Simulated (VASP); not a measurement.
# CsRuF6 (R-3m) in VASP: single point with r2SCAN+U

Aim: the single point of CsRuF6 with r2SCAN+U.

Everything below comes from runs of VASP 6.6.1. Logs are shortened: lines on timing, memory, paths and dates and some standing lists are left out, and cuts for length are marked.

**1. The cell of the first run**

The structure is trigonal, space group R-3m (No. 166). Conventional cell: a = 7.967 Å, b = 7.967 Å, c = 7.915 Å, α = 90.00°, β = 90.00°, γ = 120.00°. Within 4.1 Å of Cs (site symmetry -3m) lie 12 F at 3.09 to 3.24 Å and 2 Ru at 3.96 Å. Ru (site symmetry -3m) has 6 F at 1.87 Å within 2.5 Å. F (site symmetry m) has 1 Ru at 1.87 Å within 2.5 Å.

**2. Single point, r2SCAN+U, collinear spin, antiferromagnetic start**

File POSCAR:

```
CsRuF6
1.0
    7.9674382154      4.6000025984      5.2764252668
    0.0000000000      4.6000025984      5.2764252668
    3.9837191077     -2.3000012992      5.2764252668
Cs Ru F
2 2 12
Direct
    0.7500000000      0.5000000000      0.5000000000
    0.2500000000      0.5000000000      0.5000000000
    0.0000000000      0.0000000000      0.0000000000
    0.5000000000      0.0000000000      0.0000000000
    0.5407386900      0.2487643100      0.9185226200
    0.0407386900      0.2487643100      0.9185226200
    0.5407386900      0.9185226200      0.2487643100
    0.0407386900      0.9185226200      0.2487643100
    0.9592613100      0.0814773800      0.7512356900
    0.4592613100      0.0814773800      0.7512356900
    0.9592613100      0.7512356900      0.0814773800
    0.4592613100      0.7512356900      0.0814773800
    0.2895030000      0.7512356900      0.7512356900
    0.7895030000      0.7512356900      0.7512356900
    0.2104970000      0.2487643100      0.2487643100
    0.7104970000      0.2487643100      0.2487643100
```

File INCAR.step1:

```
SYSTEM = CsRuF6
  PREC = Accurate
  ENCUT = 520
  ISMEAR = -1
  SIGMA = 0.05
  LREAL = Auto
  LASPH = .TRUE.
  NELM = 150
  ISPIN = 2
  MAGMOM = 0 0 1.82 -1.82 -0.12 0.12 -0.12 0.12 0.12 -0.12 0.12 -0.12 0.12 -0.12 -0.12 0.12
  LMAXMIX = 4
  LDAU = .TRUE.
  LDAUTYPE = 2
  LDAUL = -1 2 -1
  LDAUU = 0 1 0
  LDAUJ = 0 0 0
  NBANDS = 83
  GGA = PE
  ALGO = Normal
  EDIFF = 1E-4
  LWAVE = .TRUE.
  LCHARG = .FALSE.
  KPAR = 4
```

File INCAR.step2:

```
SYSTEM = CsRuF6
  PREC = Accurate
  ENCUT = 520
  EDIFF = 1E-7
  ISMEAR = -1
  SIGMA = 0.05
  LREAL = Auto
  LASPH = .TRUE.
  NELM = 150
  ALGO = Normal
  ISIF = 2
  LWAVE = .FALSE.
  LCHARG = .FALSE.
  ISPIN = 2
  MAGMOM = 0 0 1.82 -1.82 -0.12 0.12 -0.12 0.12 0.12 -0.12 0.12 -0.12 0.12 -0.12 -0.12 0.12
  LORBIT = 11
  LMAXMIX = 4
  LDAU = .TRUE.
  LDAUTYPE = 2
  LDAUL = -1 2 -1
  LDAUU = 0 1 0
  LDAUJ = 0 0 0
  LDAUPRINT = 1
  METAGGA = R2SCAN
  LMIXTAU = .TRUE.
  NBANDS = 83
  ISTART = 1
  KPAR = 4
```

File KPOINTS:

```
Automatic mesh
0
G
  3 6 6
  0 0 0
```

Potentials or basis: VASP PAW PBE potentials, release 64 (Cs_sv, Ru_pv, F).

Command:

```console
> cat potpaw_PBE.64/Cs_sv/POTCAR potpaw_PBE.64/Ru_pv/POTCAR potpaw_PBE.64/F/POTCAR > POTCAR
> cp INCAR.step1 INCAR
> mpirun -np 4 vasp_std > vasp.out
> cp INCAR.step2 INCAR
> mpirun -np 4 vasp_std > vasp.out
```

OUTCAR:

```text
SYSTEM = CsRuF6
   PREC = Accurate
   ENCUT = 520
   EDIFF = 1E-7
   ISMEAR = -1
   LREAL = Auto
   LASPH = .TRUE.
   NELM = 150
   ISIF = 2
   ISPIN = 2
   LORBIT = 11
   METAGGA = R2SCAN
   ISTART = 1

 ion  position               nearest neighbor table
   1  0.750  0.500  0.500-
   2  0.250  0.500  0.500-
   3  0.000  0.000  0.000-   6 1.87  11 1.87   9 1.87   8 1.87  13 1.87  16 1.87
   4  0.500  0.000  0.000-   5 1.87  12 1.87  10 1.87   7 1.87  14 1.87  15 1.87
   5  0.541  0.249  0.919-   4 1.87
   6  0.041  0.249  0.919-   3 1.87
   7  0.541  0.919  0.249-   4 1.87
   8  0.041  0.919  0.249-   3 1.87
   9  0.959  0.081  0.751-   3 1.87
  10  0.459  0.081  0.751-   4 1.87
  11  0.959  0.751  0.081-   3 1.87
  12  0.459  0.751  0.081-   4 1.87
  13  0.290  0.751  0.751-   3 1.87
  14  0.790  0.751  0.751-   4 1.87
  15  0.210  0.249  0.249-   4 1.87
  16  0.710  0.249  0.249-   3 1.87
[... 7 lines left out ...]
 A1 = (   0.0000000000,   4.6000025984,   5.2764252668)
 A2 = (  -3.9837191077,  -2.3000012992,   5.2764252668)
 A3 = (   3.9837191077,  -2.3000012992,   5.2764252668)

Analysis of symmetry for initial positions (statically):
=====================================================================
 Subroutine PRICEL returns following result:

  LATTYP: Found a trigonal (rhomboedric) cell.
 ALAT       =     5.3028473299
 COS(alpha) =    -0.1287276536
[... 12 lines left out ...]
 Subroutine GETGRP returns: Found 12 space group operations
 (whereof 12 operations were pure point group operations)
 out of a pool of 12 trial point group operations.

The static configuration has the point symmetry D_3d.

Analysis of symmetry for dynamics (positions and initial velocities):
=====================================================================
 Subroutine PRICEL returns following result:

  LATTYP: Found a trigonal (rhomboedric) cell.
 ALAT       =     5.3028473299
 COS(alpha) =    -0.1287276536
[... 12 lines left out ...]
 Subroutine GETGRP returns: Found 12 space group operations
 (whereof 12 operations were pure point group operations)
 out of a pool of 12 trial point group operations.

The dynamic configuration has the point symmetry D_3d.

Analysis of structural, dynamic, and magnetic symmetry:
=====================================================================
 Subroutine PRICEL returns following result:

  LATTYP: Found a trigonal (rhomboedric) cell.
 ALAT       =     5.3028473299
 COS(alpha) =    -0.1287276536
[... 12 lines left out ...]
 Subroutine GETGRP returns: Found 12 space group operations
 (whereof 12 operations were pure point group operations)
 out of a pool of 12 trial point group operations.

The overall configuration has the point symmetry D_3d.

 Subroutine INISYM returns: Found 12 space group operations
 (whereof 12 operations are pure point group operations),
 and found     2 'primitive' translations

----------------------------------------------------------------------------------------

                                     Primitive cell

  volume of cell :     145.0367

  direct lattice vectors                    reciprocal lattice vectors
    -3.983719108  2.300001299  2.638212633    -0.125510857  0.072463727  0.126348168
     0.000000000 -4.600002598  2.638212633     0.000000000 -0.144927454  0.126348168
     3.983719108  2.300001299  2.638212633     0.125510857  0.072463727  0.126348168

  length of vectors
     5.302847330  5.302847330  5.302847330     0.192270192  0.192270192  0.192270192

  position of ions in fractional coordinates (direct lattice)
     0.500000000  0.500000000  0.500000000
     0.000000000  0.000000000  0.000000000
     0.248764310  0.918522620  0.248764310
     0.918522620  0.248764310  0.248764310
     0.081477380  0.751235690  0.751235690
[... 149 lines left out ...]
  o =  0.9542  v = -0.0000  0.0000  1.0000 -0.0000  0.0000  0.0000  0.0000  0.0000  0.0000  0.0000      0.0000  0.0000  0.0000  0.0000  0.0000  0.0000  0.0000  0.0000  0.0000  0.0000
  o =  0.9542  v =  0.0000 -0.5700  0.0000  0.0000 -0.8217  0.0000  0.0000  0.0000  0.0000  0.0000      0.0000  0.0000  0.0000  0.0000  0.0000  0.0000  0.0000  0.0000  0.0000  0.0000
  o =  0.9542  v =  0.8217  0.0000 -0.0000  0.5700  0.0000  0.0000  0.0000  0.0000  0.0000  0.0000      0.0000  0.0000  0.0000  0.0000  0.0000  0.0000  0.0000  0.0000  0.0000  0.0000

atom =   4  type =  2  l = 2

 onsite density matrix

spin component  1

  0.3039 -0.0000 -0.0000 -0.0918 -0.0000
 -0.0000  0.3742  0.0000 -0.0000 -0.0918
 -0.0000  0.0000  0.2426  0.0000 -0.0000
 -0.0918 -0.0000  0.0000  0.3742 -0.0000
 -0.0000 -0.0918 -0.0000 -0.0000  0.3039

spin component  2

  0.8013  0.0000  0.0000  0.2204 -0.0000
  0.0000  0.6365 -0.0000  0.0000  0.2204
  0.0000 -0.0000  0.9542 -0.0000 -0.0000
  0.2204  0.0000 -0.0000  0.6365  0.0000
 -0.0000  0.2204 -0.0000  0.0000  0.8013

 occupancies and eigenvectors

  o =  0.2407  v =  0.0001  0.5668  0.0000  0.0001  0.8238  0.0000  0.0000  0.0000  0.0000  0.0000      0.0000  0.0000  0.0000  0.0000  0.0000  0.0000  0.0000  0.0000  0.0000  0.0000
  o =  0.2407  v =  0.8238 -0.0001 -0.0000  0.5668 -0.0001  0.0000  0.0000  0.0000  0.0000  0.0000      0.0000  0.0000  0.0000  0.0000  0.0000  0.0000  0.0000  0.0000  0.0000  0.0000
  o =  0.2426  v =  0.0000 -0.0000  1.0000  0.0000 -0.0000  0.0000  0.0000  0.0000  0.0000  0.0000      0.0000  0.0000  0.0000  0.0000  0.0000  0.0000  0.0000  0.0000  0.0000  0.0000
  o =  0.4374  v =  0.0000 -0.8238 -0.0000 -0.0000  0.5668  0.0000  0.0000  0.0000  0.0000  0.0000      0.0000  0.0000  0.0000  0.0000  0.0000  0.0000  0.0000  0.0000  0.0000  0.0000
  o =  0.4374  v = -0.5668 -0.0000 -0.0000  0.8238  0.0000  0.0000  0.0000  0.0000  0.0000  0.0000      0.0000  0.0000  0.0000  0.0000  0.0000  0.0000  0.0000  0.0000  0.0000  0.0000
  o =  0.4836  v =  0.0000  0.0000  0.0000  0.0000  0.0000  0.0000 -0.8217  0.0000 -0.0000  0.5700      0.0000  0.0000  0.0000  0.0000  0.0000  0.0000  0.0000  0.0000  0.0000  0.0000
  o =  0.4836  v =  0.0000  0.0000  0.0000  0.0000  0.0000  0.5700  0.0000 -0.0000 -0.8217 -0.0000      0.0000  0.0000  0.0000  0.0000  0.0000  0.0000  0.0000  0.0000  0.0000  0.0000
  o =  0.9542  v =  0.0000  0.0000  0.0000  0.0000  0.0000 -0.0000 -0.0000 -1.0000 -0.0000 -0.0000      0.0000  0.0000  0.0000  0.0000  0.0000  0.0000  0.0000  0.0000  0.0000  0.0000
  o =  0.9542  v =  0.0000  0.0000  0.0000  0.0000  0.0000  0.0000 -0.5700  0.0000  0.0000 -0.8217      0.0000  0.0000  0.0000  0.0000  0.0000  0.0000  0.0000  0.0000  0.0000  0.0000
  o =  0.9542  v =  0.0000  0.0000  0.0000  0.0000  0.0000  0.8217  0.0000 -0.0000  0.5700  0.0000      0.0000  0.0000  0.0000  0.0000  0.0000  0.0000  0.0000  0.0000  0.0000  0.0000

 number of electron     129.9999982 magnetization       0.0000000

 Free energy of the ion-electron system (eV)
  ---------------------------------------------------
  ext. energy  EPLUGINS =         0.00000000
  ---------------------------------------------------
  free energy    TOTEN  =      -174.46482227 eV

  energy without entropy =     -174.46482227  energy(sigma->0) =     -174.46482227

 E-fermi :  -1.1992     XC(G=0):  -8.9252

 val. band max:       -2.5921326529   @ k =   0.3333   0.5000   0.3333
 cond. band min:       0.0825970775   @ k =   0.0000   0.5000   0.0000
 fundamental gap:      2.6747297304
 Fermi energy:        -1.1991857155

 spin component 1

 k-point     1 :       0.0000    0.0000    0.0000
  band No.  band energies     occupation
      1     -48.9313      1.00000
      2     -48.9102      1.00000
      3     -48.9102      1.00000
      4     -46.5060      1.00000
      5     -46.4615      1.00000
      6     -46.4615      1.00000
[... 1269 lines left out ...]
     76       7.4249      0.00000
     77       7.9550      0.00000
 Fermi energy:        -1.1991857155

 spin component 2

 k-point     1 :       0.0000    0.0000    0.0000
  band No.  band energies     occupation
      1     -48.9313      1.00000
      2     -48.9102      1.00000
      3     -48.9102      1.00000
      4     -46.5060      1.00000
      5     -46.4615      1.00000
      6     -46.4615      1.00000
[... 1269 lines left out ...]
     76       7.4249      0.00000
     77       7.9550      0.00000
 [bands above 77 left out]

------------------------ aborting loop because EDIFF is reached ----------------------------------------

  FORCE on cell =-STRESS in cart. coord.  units (eV):
  Direction    XX          YY          ZZ          XY          YZ          ZX
  --------------------------------------------------------------------------------------
  -------------------------------------------------------------------------------------
  Total       -0.0757241     -0.0757241      0.3083106      0.0000000      0.0000000      0.0000000
  in kB       -0.4182508     -0.4182508      1.7029079      0.0000000      0.0000000      0.0000000
  external PRESSURE =       0.2888021 kB  Pullay stress =       0.0000000 kB

 VOLUME and BASIS-vectors are now :
 -----------------------------------------------------------------------------
  energy-cutoff  :      520.00
  volume of cell :      290.07
      direct lattice vectors                 reciprocal lattice vectors
     7.967438215  4.600002598  5.276425267     0.125510857  0.072463727 -0.063174084
     0.000000000  4.600002598  5.276425267    -0.125510857  0.072463727  0.126348168
     3.983719108 -2.300001299  5.276425267     0.000000000 -0.144927454  0.126348168

 POSITION                                       TOTAL-FORCE (eV/Angst)
 -----------------------------------------------------------------------------------
      7.96744      4.60000      9.23374         0.000000     -0.000000      0.000000
      3.98372      2.30000      6.59553         0.000000     -0.000000      0.000000
      0.00000      0.00000      0.00000         0.000000     -0.000000      0.000000
      3.98372      2.30000      2.63821         0.000000     -0.000000      0.000000
      7.96744      1.51911      9.01227        -0.000000      0.002434      0.016437
      3.98372     -0.78089      6.37406        -0.000000      0.002434      0.016437
[... 8 lines left out ...]
      2.66813      1.54044      3.73584        -0.002108     -0.001217      0.016437
      6.65185      3.84045      6.37406        -0.002108     -0.001217      0.016437
 -----------------------------------------------------------------------------------
    total drift:                                0.000000     -0.000000      0.000000

  FREE ENERGIE OF THE ION-ELECTRON SYSTEM (eV)
  ---------------------------------------------------
  free  energy   TOTEN  =      -174.4648222702 eV

  energy  without entropy=     -174.4648222702  energy(sigma->0) =     -174.46482227

 total charge

# of ion       s       p       d       tot
------------------------------------------
    1        1.847   4.736   0.015   6.597
    2        1.847   4.736   0.015   6.597
    3        0.387   6.436   5.378  12.201
    4        0.387   6.436   5.378  12.201
    5        1.749   4.339   0.000   6.089
    6        1.749   4.339   0.000   6.089
[... 8 lines left out ...]
   15        1.749   4.339   0.000   6.089
   16        1.749   4.339   0.000   6.089
--------------------------------------------------
tot         25.460  74.414  10.787 110.661

 magnetization (x)

# of ion       s       p       d       tot
------------------------------------------
    1        0.000   0.000   0.000   0.000
    2        0.000   0.000   0.000   0.000
    3       -0.004   0.012   2.230   2.238
    4        0.004  -0.012  -2.230  -2.238
    5       -0.001  -0.106   0.000  -0.107
    6        0.001   0.106   0.000   0.107
[... 8 lines left out ...]
   15       -0.001  -0.106   0.000  -0.107
   16        0.001   0.106   0.000   0.107
--------------------------------------------------
tot          0.000   0.000  -0.000  -0.000
```

Wall time 17 min (4 MPI ranks of Intel Xeon 6975P-C (Granite Rapids), shared host); peak memory 1.2 GiB.

Results:

```yaml
Free_energy: -174.4648 eV
Pressure: 0.0 GPa
Largest_force: 0.017 eV/Å
Band_gap_on_the_k_mesh: 2.67 eV
Net_moment: 0.00 μB per cell
Site_moments: Cs +0.00; Ru +2.24, -2.24; F -0.11, +0.11 μB
Valence_electrons_inside_the_program's_atomic_spheres: Cs 6.60; Ru 12.20; F 6.09
```

Forces in eV/Å, atoms in the order of the input:
```
Cs   0.000  0.000  0.000
Cs   0.000  0.000  0.000
Ru   0.000  0.000  0.000
Ru   0.000  0.000  0.000
F    0.000  0.002  0.016
F    0.000  0.002  0.016
F    0.002 -0.001  0.016
F    0.002 -0.001  0.016
F   -0.002  0.001 -0.016
F   -0.002  0.001 -0.016
F    0.000 -0.002 -0.016
F    0.000 -0.002 -0.016
F    0.002  0.001 -0.016
F    0.002  0.001 -0.016
F   -0.002 -0.001  0.016
F   -0.002 -0.001  0.016
```

Stress tensor (GPa, compression positive):
```
-0.04  0.00  0.00
 0.00 -0.04  0.00
 0.00  0.00  0.17
```

Eigenvalues of the final occupation matrices:
```csv
site,spin,trace,eigenvalues
site 3 d,1,3.83,0.48 0.48 0.95 0.95 0.95
site 3 d,2,1.60,0.24 0.24 0.24 0.44 0.44
site 4 d,1,1.60,0.24 0.24 0.24 0.44 0.44
site 4 d,2,3.83,0.48 0.48 0.95 0.95 0.95
```

Caveat: the PAW data sets were made with another functional, which shifts forces and pressure a little; spin-orbit coupling is left out, which moves the levels of the heavy elements.
